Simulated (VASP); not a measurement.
# InAg3 (P4/mmm) in VASP: further runs

InAg3 is run at these levels: PBEsol; tasks: single point.

Everything below comes from runs of VASP 6.6.1. Logs are shortened: lines on timing, memory, paths and dates and some standing lists are left out, and cuts for length are marked.

**1. The cell of the first run**

Symmetry: P4/mmm, No. 123, tetragonal system. The conventional cell has a = 3.890 Å, b = 3.890 Å, c = 4.503 Å, α = 90.00°, β = 90.00°, γ = 90.00°. In (site symmetry 4/mmm) has 12 Ag at 2.75 to 2.98 Å within 3.6 Å. Ag (site symmetry mmm) has 8 Ag at 2.75 to 2.98 Å and 4 In at 2.98 Å within 3.6 Å. Ag (site symmetry 4/mmm) has 4 In at 2.75 Å and 8 Ag at 2.98 Å within 3.6 Å.

**2. Single point, PBEsol (biaxial strain in the a-b plane: -6.0 %, then relaxed in part)**

INCAR reads:

```
SYSTEM = InAg3
PREC = Accurate
ENCUT = 520
EDIFF = 1E-6
ISMEAR = 0
SIGMA = 0.1
LREAL = .FALSE.
LASPH = .TRUE.
NELM = 80
ALGO = Fast
ISIF = 2
LWAVE = .FALSE.
LCHARG = .FALSE.
GGA = PS
NBANDS = 31
```

KPOINTS reads:

```
regular mesh
0
G
  12 12 12
  0 0 0
```

POSCAR reads:

```
InAg3
1.0
    3.8898762180      0.0000000000      0.0000000000
    0.0000000000      3.8898762180      0.0000000000
    0.0000000000      0.0000000000      4.5034323302
In Ag
1 3
Direct
    0.0000000000      0.0000000000      0.0000000000
    0.0000000000      0.5000000000      0.5000000000
    0.5000000000      0.0000000000      0.5000000000
    0.5000000000      0.5000000000      0.0000000000
```

Potentials or basis: VASP PAW PBE potentials, release 64 (In_d, Ag).

Run with:

```bash
$ cat potpaw_PBE.64/In_d/POTCAR potpaw_PBE.64/Ag/POTCAR > POTCAR
$ mpirun -np 1 vasp_std > vasp.out
```

OUTCAR:

```text
SYSTEM = InAg3
   PREC = Accurate
   ENCUT = 520
   EDIFF = 1E-6
   ISMEAR = 0
   LREAL = .FALSE.
   LASPH = .TRUE.
   NELM = 80
   ISIF = 2
   GGA = PS

 ion  position               nearest neighbor table
   1  0.000  0.000  0.000-   4 2.75   4 2.75   4 2.75   4 2.75   3 2.98   2 2.98   3 2.98   2 2.98
                             3 2.98   2 2.98   3 2.98   2 2.98
   2  0.000  0.500  0.500-   3 2.75   3 2.75   3 2.75   3 2.75   4 2.98   1 2.98   1 2.98   1 2.98
                             4 2.98   4 2.98   4 2.98   1 2.98
   3  0.500  0.000  0.500-   2 2.75   2 2.75   2 2.75   2 2.75   4 2.98   1 2.98   4 2.98   4 2.98
                             1 2.98   4 2.98   1 2.98   1 2.98
   4  0.500  0.500  0.000-   1 2.75   1 2.75   1 2.75   1 2.75   3 2.98   2 2.98   3 2.98   3 2.98
                             3 2.98   2 2.98   2 2.98   2 2.98

  LATTYP: Found a simple tetragonal cell.
 ALAT       =     3.8898762180
 C/A-ratio  =     1.1577315261

  Lattice vectors:

 A1 = (   3.8898762180,   0.0000000000,   0.0000000000)
 A2 = (   0.0000000000,   3.8898762180,   0.0000000000)
 A3 = (   0.0000000000,   0.0000000000,   4.5034323302)

Analysis of symmetry for initial positions (statically):
=====================================================================
 Subroutine PRICEL returns:
 Original cell was already a primitive cell.

 Routine SETGRP: Setting up the symmetry group for a
 simple tetragonal supercell.

 Subroutine GETGRP returns: Found 16 space group operations
 (whereof 16 operations were pure point group operations)
 out of a pool of 16 trial point group operations.

The static configuration has the point symmetry D_4h.

Analysis of symmetry for dynamics (positions and initial velocities):
=====================================================================
 Subroutine PRICEL returns:
 Original cell was already a primitive cell.

 Routine SETGRP: Setting up the symmetry group for a
 simple tetragonal supercell.

 Subroutine GETGRP returns: Found 16 space group operations
 (whereof 16 operations were pure point group operations)
 out of a pool of 16 trial point group operations.

The dynamic configuration has the point symmetry D_4h.

 Subroutine INISYM returns: Found 16 space group operations
 (whereof 16 operations are pure point group operations),
 and found     1 'primitive' translations

----------------------------------------------------------------------------------------

                                     Primitive cell

  volume of cell :      68.1421

  direct lattice vectors                    reciprocal lattice vectors
     3.889876218  0.000000000  0.000000000     0.257077589  0.000000000  0.000000000
     0.000000000  3.889876218  0.000000000     0.000000000  0.257077589  0.000000000
     0.000000000  0.000000000  4.503432330     0.000000000  0.000000000  0.222052854

  length of vectors
     3.889876218  3.889876218  4.503432330     0.257077589  0.257077589  0.222052854

  position of ions in fractional coordinates (direct lattice)
     0.000000000  0.000000000  0.000000000
     0.000000000  0.500000000  0.500000000
     0.500000000  0.000000000  0.500000000
     0.500000000  0.500000000  0.000000000

  ion indices of the primitive-cell ions
   primitive index   ion index
                 1           1
                 2           2
                 3           3
                 4           4

----------------------------------------------------------------------------------------

 KPOINTS: regular mesh

Automatic generation of k-mesh.
 Grid dimensions read from file:
 generate k-points for:   12   12   12

 Generating k-lattice:

  Cartesian coordinates                     Fractional coordinates (reciprocal lattice)
     0.021423132  0.000000000  0.000000000     0.083333333  0.000000000  0.000000000
     0.000000000  0.021423132  0.000000000     0.000000000  0.083333333  0.000000000
     0.000000000  0.000000000  0.018504404     0.000000000  0.000000000  0.083333333

  Length of vectors
     0.021423132  0.021423132  0.018504404

  Shift w.r.t. Gamma in fractional coordinates (k-lattice)
     0.000000000  0.000000000  0.000000000

 Subroutine IBZKPT returns following result:
 ===========================================

 Found    196 irreducible k-points:

 Following reciprocal coordinates:
            Coordinates               Weight
  0.000000  0.000000  0.000000      1.000000
  0.083333  0.000000  0.000000      4.000000
  0.166667  0.000000  0.000000      4.000000
  0.250000  0.000000  0.000000      4.000000
  0.333333  0.000000  0.000000      4.000000
  0.416667  0.000000  0.000000      4.000000
[... 16 lines left out ...]
  0.333333  0.333333  0.000000      4.000000
  0.416667  0.333333  0.000000      8.000000
 [... further k-points ...]
   k-points           NKPTS =    196   k-points in BZ     NKDIM =    196   number of bands    NBANDS=     31
   number of dos      NEDOS =    301   number of ions     NIONS =      4
   total plane-waves  NPLWV =  32400
   dimension x,y,z NGX =    30 NGY =   30 NGZ =   36
   dimension x,y,z NGXF=    60 NGYF=   60 NGZF=   72
   ions per type =               1   3
   NGX,Y,Z   is equivalent  to a cutoff of  12.82, 12.82, 13.29 a.u.
   NGXF,Y,Z  is equivalent  to a cutoff of  25.64, 25.64, 26.58 a.u.
 SYSTEM =  InAg3
   PREC   = accura    normal or accurate (medium, high low for compatibility)
   ISTART =      0    job   : 0-new  1-cont  2-samecut
   ICHARG =      2    charge: 1-file 2-atom 10-const
   ISPIN  =      1    spin polarized calculation?
   LNONCOLLINEAR =      F non collinear calculations
   LSORBIT =      F    spin-orbit coupling
   LASPH  =      T    aspherical Exc in radial PAW
   ENCUT  =  520.0 eV  38.22 Ry    6.18 a.u.   7.23  7.23  8.37*2*pi/ulx,y,z
   NELM   =     80;   NELMIN=  2; NELMDL= -5     # of ELM steps
   EDIFF  = 0.1E-05   stopping-criterion for ELM
   LREAL  =      F    real-space projection
   EDIFFG = 0.1E-04   stopping-criterion for IOM
   NSW    =      0    number of steps for IOM
   IBRION =     -1    ionic relax: 0-MD 1-quasi-New 2-CG
   NFREE  =      0    steps in history (QN), initial steepest desc. (CG)
   ISIF   =      2    stress and relaxation
   ISYM   =      2    0-nonsym 1-usesym 2-fastsym
   POTIM  = 0.5000    time-step for ionic-motion
   TEBEG  =    0.0;   TEEND  =   0.0 temperature during run
   PSTRESS=    0.0 pullay stress
   NELECT =      46.0000    total number of electrons
   NUPDOWN=      -1.0000    fix difference up-down
   EMIN   =  10.00;   EMAX   =-10.00  energy-range for DOS
   EFERMI =   0.00;   METHOD = LEGACY
   ISMEAR =     0;   SIGMA  =   0.10  broadening in eV -4-tet -1-fermi 0-gaus
   EFERMI_NEDOS =   21; number of points for ismear=-14 and -15
   IALGO  =     68    algorithm
   IMIX   =      4    mixing-type and parameters
     AMIX     =   0.40;   BMIX     =  1.00
     AMIX_MAG =   1.60;   BMIX_MAG =  1.00
  volume/ion in A,a.u.               =      17.04       114.96
  Fermi-wavevector in a.u.,A,eV,Ry     =   1.436114  2.713863 28.060990  2.062425
  Thomas-Fermi vector in A             =   2.555338
   LORBIT       =      0    0 simple, 1 ext, 2 COOP (PROOUT), +10 PAW based schemes
   GGA     = PS    functional components
   LHFCALC =     F    Hartree Fock is set to
   AEXX    =    0.0000 exact exchange contribution
   IVDW    =     0    specifies the selected vdW correction
   LEPSILON=     F    determine dielectric tensor
   LRPA    =     F    only Hartree local field effects (RPA)
 non-spin polarized calculation
 RMM-DIIS sequential band-by-band and
 Gauss-broadening in eV      SIGMA  =   0.10
  energy-cutoff  :      520.00
  volume of cell :       68.14
 maximum number of plane-waves:      1872
 NGX is ok and might be reduce to    30
   NGX = 15   NGY = 15   NGZ = 17

 number of electron      46.0000009 magnetization

 Free energy of the ion-electron system (eV)
  ---------------------------------------------------
  ext. energy  EPLUGINS =         0.00000000
  ---------------------------------------------------
  free energy    TOTEN  =       -12.95660902 eV

  energy without entropy =      -12.95008270  energy(sigma->0) =      -12.95334586

 E-fermi :   9.8372     XC(G=0): -12.4866

 val. band max:        9.8338452104   @ k =   0.3333   0.2500   0.2500
 cond. band min:       9.8392461016   @ k =   0.0833   0.0833   0.0000
 fundamental gap:      0.0054008913
 Fermi energy:         9.8371709583

 k-point     1 :       0.0000    0.0000    0.0000
  band No.  band energies     occupation
      1      -5.0543      2.00000
      2      -5.0487      2.00000
      3      -5.0061      2.00000
      4      -4.9318      2.00000
      5      -4.9318      2.00000
      6      -0.0131      2.00000
[... 23 lines left out ...]
     30      17.8748      0.00000
     31      18.5409      0.00000

 k-point     2 :       0.0833    0.0000    0.0000
  band No.  band energies     occupation
      1      -5.0465      2.00000
      2      -5.0448      2.00000
      3      -5.0012      2.00000
      4      -4.9322      2.00000
      5      -4.9309      2.00000
      6       0.0633      2.00000
[... 23 lines left out ...]
     30      18.0211      0.00000
     31      18.4791      0.00000

 k-point     3 :       0.1667    0.0000    0.0000
  band No.  band energies     occupation
      1      -5.0342      2.00000
      2      -5.0275      2.00000
      3      -4.9855      2.00000
      4      -4.9332      2.00000
      5      -4.9284      2.00000
      6       0.2905      2.00000
[... 23 lines left out ...]
     30      18.3901      0.00000
     31      18.6566      0.00000

 k-point     4 :       0.2500    0.0000    0.0000
  band No.  band energies     occupation
      1      -5.0196      2.00000
      2      -5.0075      2.00000
      3      -4.9579      2.00000
      4      -4.9345      2.00000
      5      -4.9249      2.00000
      6       0.6609      2.00000
[... 635 lines left out ...]
     30      18.6497      0.00000
     31      19.3921      0.00000

 k-point    23 :       0.3333    0.3333    0.0000
  band No.  band energies     occupation
      1      -5.0523      2.00000
      2      -4.9372      2.00000
      3      -4.9316      2.00000
      4      -4.9305      2.00000
      5      -4.8845      2.00000
      6       1.9825      2.00000
[... 23 lines left out ...]
     30      16.5878      0.00000
     31      19.8964      0.00000

 k-point    24 :       0.4167    0.3333    0.0000
  band No.  band energies     occupation
      1      -5.0613      2.00000
      2      -4.9382      2.00000
      3      -4.9334      2.00000
      4      -4.9283      2.00000
      5      -4.8639      2.00000
      6       2.2515      2.00000
[... 23 lines left out ...]
     30      17.1423      0.00000
     31      18.8474      0.00000

 [... further k-points ...]

------------------------ aborting loop because EDIFF is reached ----------------------------------------

  FORCE on cell =-STRESS in cart. coord.  units (eV):
  Direction    XX          YY          ZZ          XY          YZ          ZX
  --------------------------------------------------------------------------------------
  -------------------------------------------------------------------------------------
  Total        3.7286703      3.7286703     -0.0639601      0.0000000      0.0000000      0.0000000
  in kB       87.6696674     87.6696674     -1.5038496      0.0000000      0.0000000      0.0000000
  external PRESSURE =      57.9451617 kB  Pullay stress =       0.0000000 kB

 VOLUME and BASIS-vectors are now :
 -----------------------------------------------------------------------------
  energy-cutoff  :      520.00
  volume of cell :       68.14
      direct lattice vectors                 reciprocal lattice vectors
     3.889876218  0.000000000  0.000000000     0.257077589  0.000000000  0.000000000
     0.000000000  3.889876218  0.000000000     0.000000000  0.257077589  0.000000000
     0.000000000  0.000000000  4.503432330     0.000000000  0.000000000  0.222052854

 POSITION                                       TOTAL-FORCE (eV/Angst)
 -----------------------------------------------------------------------------------
      0.00000      0.00000      0.00000         0.000000      0.000000      0.000000
      0.00000      1.94494      2.25172         0.000000      0.000000      0.000000
      1.94494      0.00000      2.25172         0.000000      0.000000      0.000000
      1.94494      1.94494      0.00000         0.000000      0.000000      0.000000
 -----------------------------------------------------------------------------------
    total drift:                                0.000000      0.000000     -0.000000

  FREE ENERGIE OF THE ION-ELECTRON SYSTEM (eV)
  ---------------------------------------------------
  free  energy   TOTEN  =       -12.9566090175 eV

  energy  without entropy=      -12.9500827032  energy(sigma->0) =      -12.95334586
```

Run time: 2.7 min. Hardware: 1 thread of AMD EPYC 9R45 (Zen 5), shared host; peak memory 0.42 GiB.

Results:

| Quantity | Value |
| --- | --- |
| Free energy | -12.9566 eV |
| Pressure | 5.8 GPa |
| Band gap on the k mesh | zero (bands 23 and 24 overlap by 5.15 eV) |

Stress tensor (GPa, compression positive):
```
 8.77  0.00  0.00
 0.00  8.77  0.00
 0.00  0.00 -0.15
```

Levels at points of the mesh, in eV from the Fermi level:
| k point | band 19 | band 20 | band 21 | band 22 | band 23 | band 24 | band 25 | band 26 | band 27 | band 28 |
| --- | --- | --- | --- | --- | --- | --- | --- | --- | --- | --- |
| (0.00, 0.00, 0.00) | -3.58 | -3.56 | -2.83 | -1.74 | 0.45 | 0.45 | 2.17 | 5.20 | 6.22 | 7.77 |
| (0.50, 0.00, 0.00) | -4.35 | -4.30 | -4.22 | -3.60 | 2.52 | 2.60 | 3.28 | 4.24 | 4.59 | 5.53 |
| (0.50, 0.50, 0.00) | -4.13 | -4.03 | -2.70 | -2.17 | -1.28 | -1.28 | 4.52 | 5.03 | 6.21 | 6.21 |
| (0.00, 0.00, 0.50) | -4.26 | -4.26 | -3.59 | -2.83 | 3.18 | 3.18 | 4.61 | 4.72 | 4.72 | 6.51 |
| (0.50, 0.00, 0.50) | -4.59 | -4.50 | -3.41 | -2.81 | -2.03 | -1.91 | 6.39 | 6.58 | 7.63 | 8.11 |
| (0.50, 0.50, 0.50) | -3.48 | -3.48 | -2.66 | -2.66 | -2.24 | -0.95 | -0.14 | 1.80 | 2.42 | 2.42 |

Caveat: the cell differs from its parent crystal (biaxial strain in the a-b plane: -6.0 %, then relaxed in part); the stress differs along the axes, from -0 to 9 GPa; the PAW data sets were made with another functional, which shifts forces and pressure a little; spin-orbit coupling is left out, which moves the levels of the heavy elements.

**3. Single point, PBEsol (biaxial strain in the a-b plane: -4.0 %, then relaxed in part)**

INCAR reads:

```
PREC = Accurate ; ENCUT = 520
EDIFF = 1E-7 ; ISMEAR = 0
SIGMA = 0.1 ; LREAL = False
LASPH = True ; NELM = 80
ALGO = Fast ; ISIF = 2
LWAVE = False ; LCHARG = False
GGA = PS ; NBANDS = 31
```

KPOINTS reads:

```
Automatic mesh
0
Gamma
  12 12 12
```

POSCAR reads:

```
InAg3
1.0
    3.9726395418      0.0000000000      0.0000000000
    0.0000000000      3.9726395418      0.0000000000
    0.0000000000      0.0000000000      4.3896815330
In Ag
1 3
Direct
    0.0000000000      0.0000000000      0.0000000000
    0.0000000000      0.5000000000      0.5000000000
    0.5000000000      0.0000000000      0.5000000000
    0.5000000000      0.5000000000      0.0000000000
```

Potentials or basis: VASP PAW PBE potentials, release 64 (In_d, Ag).

Run with:

```bash
$ cat potpaw_PBE.64/In_d/POTCAR potpaw_PBE.64/Ag/POTCAR > POTCAR
$ mpirun -np 1 vasp_std > vasp.out
```

It took 3.7 min on 1 thread of AMD EPYC 9R45 (Zen 5), shared host; peak memory 0.42 GiB.

The run converged. Its results:

* Free energy: -13.0788 eV
* Pressure: 2.9 GPa
* Band gap on the k mesh: zero (bands 23 and 24 overlap by 5.13 eV)

Stress tensor (GPa, compression positive):
```
 4.42  0.00  0.00
 0.00  4.42  0.00
 0.00  0.00 -0.20
```

Levels at points of the mesh, in eV from the Fermi level:
```csv
k point,band 19,band 20,band 21,band 22,band 23,band 24,band 25,band 26,band 27,band 28
"(0.00, 0.00, 0.00)",-3.47,-3.47,-2.98,-1.29,0.21,0.21,2.62,4.83,5.74,7.84
"(0.50, 0.00, 0.00)",-4.33,-4.29,-4.09,-3.47,2.78,2.89,3.58,4.14,4.77,5.11
"(0.50, 0.50, 0.00)",-4.19,-4.09,-2.85,-2.30,-1.39,-1.39,4.82,5.20,6.42,6.42
"(0.00, 0.00, 0.50)",-4.32,-4.32,-3.68,-2.98,3.19,3.19,4.18,4.57,4.57,6.24
"(0.50, 0.00, 0.50)",-4.51,-4.38,-3.31,-2.75,-1.92,-1.83,6.09,6.24,7.39,7.72
"(0.50, 0.50, 0.50)",-3.47,-3.47,-2.56,-2.56,-2.28,-0.92,-0.24,1.83,2.24,2.24
```

Caveat: the cell differs from its parent crystal (biaxial strain in the a-b plane: -4.0 %, then relaxed in part); the PAW data sets were made with another functional, which shifts forces and pressure a little; spin-orbit coupling is left out, which moves the levels of the heavy elements.
